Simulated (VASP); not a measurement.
# MnAu4: what a Hubbard U does to the moments

How do the moments of MnAu4 change with U? The starting structure is a computed structure from the Materials Project. The reference starts from ferromagnetic moments.

Calculated with VASP 6.6.1; Kohn-Sham DFT with plane waves and PAW; PBEsol, PBEsol+U (Mn d 1 eV), PBEsol+U (Mn d 2 eV) and PBEsol+U (Mn d 4 eV).

**1. The structure**

Symmetry: I4/m, No. 87, tetragonal system. Conventional cell: a = 6.531 Å, b = 6.531 Å, c = 4.002 Å, α = 90.00°, β = 90.00°, γ = 90.00°. Au has 9 Au at 2.85 to 2.98 Å and 3 Mn at 2.86 to 2.93 Å nearest. Mn has 12 Au at 2.86 to 2.93 Å nearest. Farther neighbours are not listed.

Structure file:

```cif
data_structure
_symmetry_space_group_name_H-M 'I4/m'
_symmetry_Int_Tables_number 87
_cell_length_a 6.5306
_cell_length_b 6.5306
_cell_length_c 4.0021
_cell_angle_alpha 90.000
_cell_angle_beta 90.000
_cell_angle_gamma 90.000
_cell_volume 170.68
loop_
_atom_site_label
_atom_site_type_symbol
_atom_site_symmetry_multiplicity
_atom_site_Wyckoff_symbol
_atom_site_fract_x
_atom_site_fract_y
_atom_site_fract_z
_atom_site_occupancy
Au1 Au 8 h 0.20461 0.39846 0.00000 1
Mn1 Mn 2 a 0.00000 0.00000 0.00000 1
```

**2. Run with PBEsol**

PBEsol restores the gradient expansion of exchange and is tuned for the cells of solids.

Input file INCAR:

```
SYSTEM = MnAu4
PREC = Accurate
ENCUT = 400
EDIFF = 1E-07
NELM = 200
ISMEAR = 1
SIGMA = 0.15
LREAL = .FALSE.
ALGO = Normal
GGA = PS
NBANDS = 40
ISPIN = 2
MAGMOM = 0 0 0 0 4.8
LASPH = .TRUE.
LMAXMIX = 4
LORBIT = 11
LWAVE = .FALSE.
LCHARG = .FALSE.
KPAR = 8
```

Input file POSCAR:

```
MnAu4
1.0
   -3.2652766479      3.2652766479      2.0010586799
    3.2652766479     -3.2652766479      2.0010586799
    3.2652766479      3.2652766479     -2.0010586799
Au Mn
4 1
Direct
    0.6015449650      0.2046117350      0.8061567000
    0.7953882650      0.6015449650      0.3969332300
    0.2046117350      0.3984550350      0.6030667700
    0.3984550350      0.7953882650      0.1938433000
    0.0000000000      0.0000000000      0.0000000000
```

Input file KPOINTS:

```
Automatic mesh
0
Gamma
10 10 10
0 0 0
```

PAW data sets: Au and Mn_pv (PBE family, release 64).

Run with:

```
mpirun -np 8 vasp_std
```

The log of the run:

```text
[banner, memory and clock lines left out]
running    8 mpi-ranks, on    1 nodes
 distrk:  each k-point on    1 cores,    8 groups
 distr:  one band on    1 cores,    1 groups

 POSCAR found type information on POSCAR AuMn
 POSCAR found :  2 types and       5 ions
|                                                                             |
|           W    W    AA    RRRRR   N    N  II  N    N   GGGG   !!!           |
|           W    W   A  A   R    R  NN   N  II  NN   N  G    G  !!!           |
|           W    W  A    A  R    R  N N  N  II  N N  N  G       !!!           |
|           W WW W  AAAAAA  RRRRR   N  N N  II  N  N N  G  GGG   !            |
|           WW  WW  A    A  R   R   N   NN  II  N   NN  G    G                |
|           W    W  A    A  R    R  N    N  II  N    N   GGGG   !!!           |
|                                                                             |
|     For optimal performance we recommend to set                             |
|       NCORE = 2 up to number-of-cores-per-socket                            |
|     NCORE specifies how many cores store one orbital (NPAR=cpu/NCORE).      |
|     This setting can greatly improve the performance of VASP for DFT.       |
|     The default, NCORE=1 might be grossly inefficient on modern             |
|     multi-core architectures or massively parallel machines. Do your        |
|     Unfortunately you need to use the default for GW and RPA                |
|     calculations (for HF NCORE is supported but not extensively tested      |
|     yet).                                                                   |
|                                                                             |

|                                                                             |
|               ----> ADVICE to this user running VASP <----                  |
|                                                                             |
|     You enforced a specific xc type in the INCAR file but a different       |
|     [... a line on the potential file left out ...]
|     I HOPE YOU KNOW WHAT YOU ARE DOING!                                     |
|                                                                             |

 LDA part: xc-table for (Slater+PW92), standard interpolation
 POSCAR, INCAR and KPOINTS ok, starting setup
 FFT: planning ... GRIDC
 FFT: planning ... GRID_SOFT
 FFT: planning ... GRID
 WAVECAR not read
 entering main loop
       N       E                     dE             d eps       ncg     rms          rms(c)
DAV:   1     0.399851666382E+03    0.39985E+03   -0.25252E+04 24848   0.121E+03
DAV:   2    -0.120054760287E+02   -0.41186E+03   -0.38865E+03 23840   0.331E+02
DAV:   3    -0.276414659579E+02   -0.15636E+02   -0.15362E+02 26392   0.716E+01
DAV:   4    -0.278153409943E+02   -0.17388E+00   -0.17379E+00 25064   0.757E+00
DAV:   5    -0.278182818909E+02   -0.29409E-02   -0.29408E-02 26656   0.101E+00    0.200E+01
DAV:   6    -0.260164823069E+02    0.18018E+01   -0.10299E+01 24432   0.255E+01    0.130E+01
DAV:   7    -0.260260935050E+02   -0.96112E-02   -0.82415E+00 25456   0.315E+01    0.119E+01
DAV:   8    -0.256087809762E+02    0.41731E+00   -0.15335E+00 25360   0.860E+00    0.521E+00
DAV:   9    -0.256018859061E+02    0.68951E-02   -0.15991E-01 28584   0.341E+00    0.214E+00
DAV:  10    -0.256128143338E+02   -0.10928E-01   -0.25672E-02 25416   0.136E+00    0.413E-01
DAV:  11    -0.256140994440E+02   -0.12851E-02   -0.23963E-03 27032   0.494E-01    0.115E-01
DAV:  12    -0.256142217222E+02   -0.12228E-03   -0.21693E-04 25648   0.896E-02    0.388E-02
DAV:  13    -0.256142206571E+02    0.10651E-05   -0.23215E-05 26520   0.302E-02    0.153E-02
DAV:  14    -0.256142207576E+02   -0.10049E-06   -0.61386E-06 25688   0.137E-02    0.708E-03
DAV:  15    -0.256142209076E+02   -0.14997E-06   -0.64433E-07 25752   0.657E-03    0.388E-03
DAV:  16    -0.256142211277E+02   -0.22009E-06   -0.68262E-08 14824   0.154E-03    0.141E-03
DAV:  17    -0.256142211095E+02    0.18148E-07   -0.13938E-08 13072   0.920E-04
   1 F= -.25614221E+02 E0= -.25614227E+02  d E =0.171450E-04  mag=     4.1461
```

The job ended after 2.2 min (8 MPI ranks of AMD EPYC 7R43, shared host; peak memory 4.8 GiB).

Lines that name or quote the potential files are left out of all logs, and their timing lines are given in words.

From OUTCAR (step 2):

```text
ion  position               nearest neighbor table
   1  0.602  0.205  0.806-   4 2.85   4 2.85   5 2.86   5 2.86   2 2.88   3 2.88   3 2.91   2 2.91
                             2 2.91   3 2.91   5 2.93   4 2.98
   2  0.795  0.602  0.397-   3 2.85   3 2.85   5 2.86   5 2.86   4 2.88   1 2.88   1 2.91   4 2.91
                             4 2.91   1 2.91   5 2.93   3 2.98
   3  0.205  0.398  0.603-   2 2.85   2 2.85   5 2.86   5 2.86   4 2.88   1 2.88   1 2.91   4 2.91
                             1 2.91   4 2.91   5 2.93   2 2.98
   4  0.398  0.795  0.194-   1 2.85   1 2.85   5 2.86   5 2.86   2 2.88   3 2.88   2 2.91   3 2.91
                             2 2.91   3 2.91   5 2.93   1 2.98
   5  0.000  0.000  0.000-   2 2.86   1 2.86   4 2.86   2 2.86   3 2.86   1 2.86   4 2.86   3 2.86
                             2 2.93   3 2.93   1 2.93   4 2.93

  LATTYP: Found a body centered tetragonal cell.
 ALAT       =     6.5305532958
 C/A-ratio  =     0.6128297525

 Subroutine GETGRP returns: Found  8 space group operations
 (whereof  8 operations were pure point group operations)

The static configuration has the point symmetry C_4h.

 Found    144 irreducible k-points:

   k-points           NKPTS =    144   k-points in BZ     NKDIM =    144   number of bands    NBANDS=     40

   dimension x,y,z NGX =    36 NGY =   36 NGZ =   36
   dimension x,y,z NGXF=    72 NGYF=   72 NGZF=   72

   ENCUT  =  400.0 eV  29.40 Ry    5.42 a.u.   8.21  8.21  8.21*2*pi/ulx,y,z

   NELECT =      57.0000    total number of electrons

 k-points in reciprocal lattice and weights: Automatic mesh
   0.00000000  0.00000000  0.00000000       0.001
   0.10000000  0.00000000  0.00000000       0.008
   0.20000000  0.00000000  0.00000000       0.008
   0.30000000  0.00000000  0.00000000       0.008
   0.40000000 -0.00000000  0.00000000       0.008
   0.50000000  0.00000000  0.00000000       0.004
   0.10000000  0.10000000  0.00000000       0.008
   0.20000000  0.10000000  0.00000000       0.008
  -0.10000000 -0.20000000  0.00000000       0.008
[...]
-0.40000000 -0.40000000  0.40000000       0.002
   0.50000000  0.50000000  0.50000000       0.001

 average (electrostatic) potential at core
       1 -64.7956       2 -64.7956       3 -64.7956       4 -64.7956       5 -65.9407

 E-fermi :   8.6897

 spin component 1
 k-point     1 :       0.0000    0.0000    0.0000
  band No.  band energies     occupation
    ...
     25       6.3979      1.00000
     26       6.5197      1.00000
     27       6.5922      1.00000
     28       6.9471      1.00000
     29       6.9471      1.00000
     30       9.7634     -0.00000
     31      10.3323     -0.00000
     32      10.3323     -0.00000
     33      11.0348     -0.00000
     34      15.7758      0.00000
    ...

 k-point     2 :       0.1000    0.0000    0.0000
  band No.  band energies     occupation
    ...
     25       6.2008      1.00000
     26       6.6098      1.00000
     27       6.6867      1.00000
     28       6.9286      1.00000
     29       6.9692      1.00000
     30       9.5097     -0.00000
     31      10.0203     -0.00000
     32      10.9541     -0.00000
     33      11.6411     -0.00000
     34      13.9888      0.00000
    ...

 k-point     3 :       0.2000    0.0000    0.0000
  band No.  band energies     occupation
    ...
     25       6.1073      1.00000
     26       6.6463      1.00000
     27       6.7810      1.00000
     28       6.8647      1.00000
     29       6.9136      1.00000
     30       9.2900     -0.00000
     31       9.6600     -0.00000
     32      11.6932      0.00000
     33      12.1106      0.00000
     34      12.6349      0.00000
    ...

 k-point     4 :       0.3000    0.0000    0.0000
  band No.  band energies     occupation
    ...
     25       6.1554      1.00000
     26       6.5138      1.00000
     27       6.6933      1.00000
     28       6.8083      1.00000
     29       6.8782      1.00000
     30       8.9696     -0.01204
     31       9.4393     -0.00000
     32       9.8652     -0.00000
     33      11.4079     -0.00000
     34      12.4883      0.00000
    ...

 k-point     5 :       0.4000   -0.0000    0.0000
  band No.  band energies     occupation
    ...
     27       6.5642      1.00000
     28       6.7567      1.00000
     29       6.8660      1.00000
     30       8.1428      1.00000
     31       8.3031      1.00081
     32       9.7789     -0.00000
     33      10.6768     -0.00000
     34      11.9887      0.00000
     35      13.8593      0.00000
     36      14.4908      0.00000
    ...

 k-point     6 :       0.5000    0.0000    0.0000
  band No.  band energies     occupation
    ...
     27       6.8273      1.00000
     28       6.9345      1.00000
     29       6.9939      1.00000
     30       7.2527      1.00000
     31       7.6343      1.00000
     32      10.1223     -0.00000
     33      10.2157     -0.00000
     34      11.8403      0.00000
     35      14.0207      0.00000
     36      14.1285      0.00000
    ...

  Total       -3.3446737     -3.3446737     -3.3394913      0.0000001      0.0000000      0.0000000
  in kB      -62.7920352    -62.7920352    -62.6947417      0.0000018      0.0000000      0.0000000
  external PRESSURE =     -62.7596040 kB  Pullay stress =       0.0000000 kB

  energy-cutoff  :      400.00
  volume of cell :       85.34
      direct lattice vectors                 reciprocal lattice vectors
    -3.265276648  3.265276648  2.001058680     0.000000000  0.153126382  0.249867735
     3.265276648 -3.265276648  2.001058680     0.153126382  0.000000000  0.249867735
     3.265276648  3.265276648 -2.001058680     0.153126382  0.153126382  0.000000000

 POSITION                                       TOTAL-FORCE (eV/Angst)
 -----------------------------------------------------------------------------------
      1.33623      3.92842      0.00000         0.013749      0.004055     -0.000000
      0.66314      1.92905      2.00106         0.004055     -0.013749      0.000000
      2.60213      1.33623     -0.00000        -0.004055      0.013749     -0.000000
      1.92905     -0.66314      2.00106        -0.013749     -0.004055      0.000000
      0.00000      0.00000      0.00000         0.000000     -0.000000      0.000000
 -----------------------------------------------------------------------------------
    total drift:                                0.000000      0.000000      0.000000

  FREE ENERGIE OF THE ION-ELECTRON SYSTEM (eV)
  ---------------------------------------------------
  free  energy   TOTEN  =       -25.6142211095 eV

  energy  without entropy=      -25.6142382545  energy(sigma->0) =      -25.61422682

 total charge
# of ion       s       p       d       tot
------------------------------------------
    1        0.573   0.371   8.706   9.650
    2        0.573   0.371   8.706   9.650
    3        0.573   0.371   8.706   9.650
    4        0.573   0.371   8.706   9.650
    5        0.247   6.185   4.927  11.358
--------------------------------------------------
tot          2.540   7.669  39.749  49.958

 magnetization (x)
# of ion       s       p       d       tot
------------------------------------------
    1       -0.019  -0.014   0.051   0.017
    2       -0.019  -0.014   0.051   0.017
    3       -0.019  -0.014   0.051   0.017
    4       -0.019  -0.014   0.051   0.017
    5        0.029   0.023   3.900   3.952
--------------------------------------------------
tot         -0.048  -0.033   4.102   4.022

[... 6 further parts left out ...]
```

The cell holds one magnetic atom, so no antiferromagnetic order fits into it. The PAW data sets were made with PBE, which is usual practice but a small mismatch for other functionals. At this level the cell is under a tension of 6.3 GPa, so at these settings it is away from equilibrium.

PBEsol: the moments inside the Mn spheres have a mean size of 3.95 μB, and the cell carries 4.15 μB, with no gap.

**3. Run with PBEsol+U (Mn d 1 eV)**

The U is chosen by hand, not computed for this crystal, and pushes the named shell towards whole occupations. Against step 2 the input has LDAU = .TRUE., LDAUTYPE = 2, LDAUL = -1 2, LDAUU = 0 1, LDAUJ = 0 0 and LDAUPRINT = 1.

Changes to INCAR since step 2:

```diff
@@ -13,2 +13,8 @@
 MAGMOM = 0 0 0 0 4.8
+LDAU = .TRUE.
+LDAUTYPE = 2
+LDAUL = -1 2
+LDAUU = 0 1
+LDAUJ = 0 0
+LDAUPRINT = 1
 LASPH = .TRUE.
```

POSCAR is that of step 2.

KPOINTS is that of step 2.

Run with:

```
mpirun -np 8 vasp_std
```

The log of the run:

```text
[banner, memory and clock lines left out]
running    8 mpi-ranks, on    1 nodes
[...]
[... a notice as in an earlier step ...]

 [... a notice as in an earlier step ...]

 LDA part: xc-table for (Slater+PW92), standard interpolation
 POSCAR, INCAR and KPOINTS ok, starting setup
[...]
entering main loop
       N       E                     dE             d eps       ncg     rms          rms(c)
DAV:   1     0.400956913311E+03    0.40096E+03   -0.25254E+04 24840   0.121E+03
DAV:   2    -0.112823257351E+02   -0.41224E+03   -0.38900E+03 23848   0.332E+02
DAV:   3    -0.269227305986E+02   -0.15640E+02   -0.15371E+02 26384   0.716E+01
DAV:   4    -0.270960576031E+02   -0.17333E+00   -0.17324E+00 25096   0.756E+00
[...]
DAV:  13    -0.251642945266E+02   -0.14917E-04   -0.14658E-05 27872   0.275E-02    0.911E-03
DAV:  14    -0.251642948763E+02   -0.34972E-06   -0.24798E-06 24840   0.112E-02    0.546E-03
DAV:  15    -0.251642948195E+02    0.56834E-07   -0.25957E-07 20176   0.464E-03
   1 F= -.25164295E+02 E0= -.25164603E+02  d E =0.925875E-03  mag=     4.2927
```

The job ended after 2.1 min (8 MPI ranks; peak memory 4.6 GiB).

From OUTCAR (step 3):

```text
  Total       -2.7585868     -2.7585868     -2.6724562      0.0000001      0.0000000      0.0000000
  in kB      -51.7889924    -51.7889924    -50.1719984      0.0000021      0.0000000      0.0000000
  external PRESSURE =     -51.2499944 kB  Pullay stress =       0.0000000 kB

 POSITION                                       TOTAL-FORCE (eV/Angst)
 -----------------------------------------------------------------------------------
      1.33623      3.92842      0.00000        -0.031048     -0.011735     -0.000000
      0.66314      1.92905      2.00106        -0.011735      0.031048      0.000000
      2.60213      1.33623     -0.00000         0.011735     -0.031048     -0.000000
      1.92905     -0.66314      2.00106         0.031048      0.011735      0.000000
      0.00000      0.00000      0.00000        -0.000000     -0.000000      0.000000
 -----------------------------------------------------------------------------------
    total drift:                                0.000000      0.000000      0.000000

  FREE ENERGIE OF THE ION-ELECTRON SYSTEM (eV)
  ---------------------------------------------------
  free  energy   TOTEN  =       -25.1642948195 eV

  energy  without entropy=      -25.1652206943  energy(sigma->0) =      -25.16460344

 magnetization (x)
# of ion       s       p       d       tot
------------------------------------------
    1       -0.020  -0.014   0.045   0.012
    2       -0.020  -0.014   0.045   0.012
    3       -0.020  -0.014   0.045   0.012
    4       -0.020  -0.014   0.045   0.012
    5        0.031   0.026   4.065   4.122
--------------------------------------------------
tot         -0.049  -0.030   4.247   4.168

[... 2 parts as in an earlier step ...]

[... 1 further part left out ...]
[key lines of the parts left out:]
E-fermi :   8.7281
```

PBEsol+U (Mn d 1 eV): the moments inside the Mn spheres have a mean size of 4.12 μB, and the cell carries 4.29 μB, with no gap.

**4. Run with PBEsol+U (Mn d 2 eV)**

Against step 2 the input has LDAU = .TRUE., LDAUTYPE = 2, LDAUL = -1 2, LDAUU = 0 2, LDAUJ = 0 0 and LDAUPRINT = 1.

Changes to INCAR since step 3:

```diff
@@ -16,3 +16,3 @@
 LDAUL = -1 2
-LDAUU = 0 1
+LDAUU = 0 2
 LDAUJ = 0 0
```

POSCAR is that of step 3.

KPOINTS is that of step 3.

Run with:

```
mpirun -np 8 vasp_std
```

The log of the run:

```text
[... set-up lines as in an earlier step ...]
 entering main loop
       N       E                     dE             d eps       ncg     rms          rms(c)
DAV:   1     0.401925296949E+03    0.40193E+03   -0.25257E+04 24840   0.121E+03
DAV:   2    -0.105861199735E+02   -0.41251E+03   -0.38926E+03 23872   0.332E+02
DAV:   3    -0.262207649373E+02   -0.15635E+02   -0.15372E+02 26376   0.717E+01
DAV:   4    -0.263933300445E+02   -0.17257E+00   -0.17248E+00 25088   0.756E+00
[...]
DAV:  13    -0.247720881269E+02    0.24360E-06   -0.95099E-06 25712   0.228E-02    0.821E-03
DAV:  14    -0.247720880671E+02    0.59776E-07   -0.10793E-06 25792   0.769E-03    0.336E-03
DAV:  15    -0.247720880807E+02   -0.13594E-07   -0.10192E-07 16376   0.233E-03
   1 F= -.24772088E+02 E0= -.24772495E+02  d E =0.122018E-02  mag=     4.3867
```

The job ended after 2.3 min (8 MPI ranks; peak memory 4.6 GiB).

(Part 1 of 2 ends here.)

[Lines on the potential files, build, host, timing and source positions are cut from VASP's logs without a mark.]

[Logs are printed without paths, hosts, clocks, repeated set-up lines and the standing remarks that a program may print on its own settings, such as how far it seeks lower states.]

[Hosts, paths, dates, database ids (printed as entryN), source tags and the programs' standing remarks are cut or masked in the printed files.]
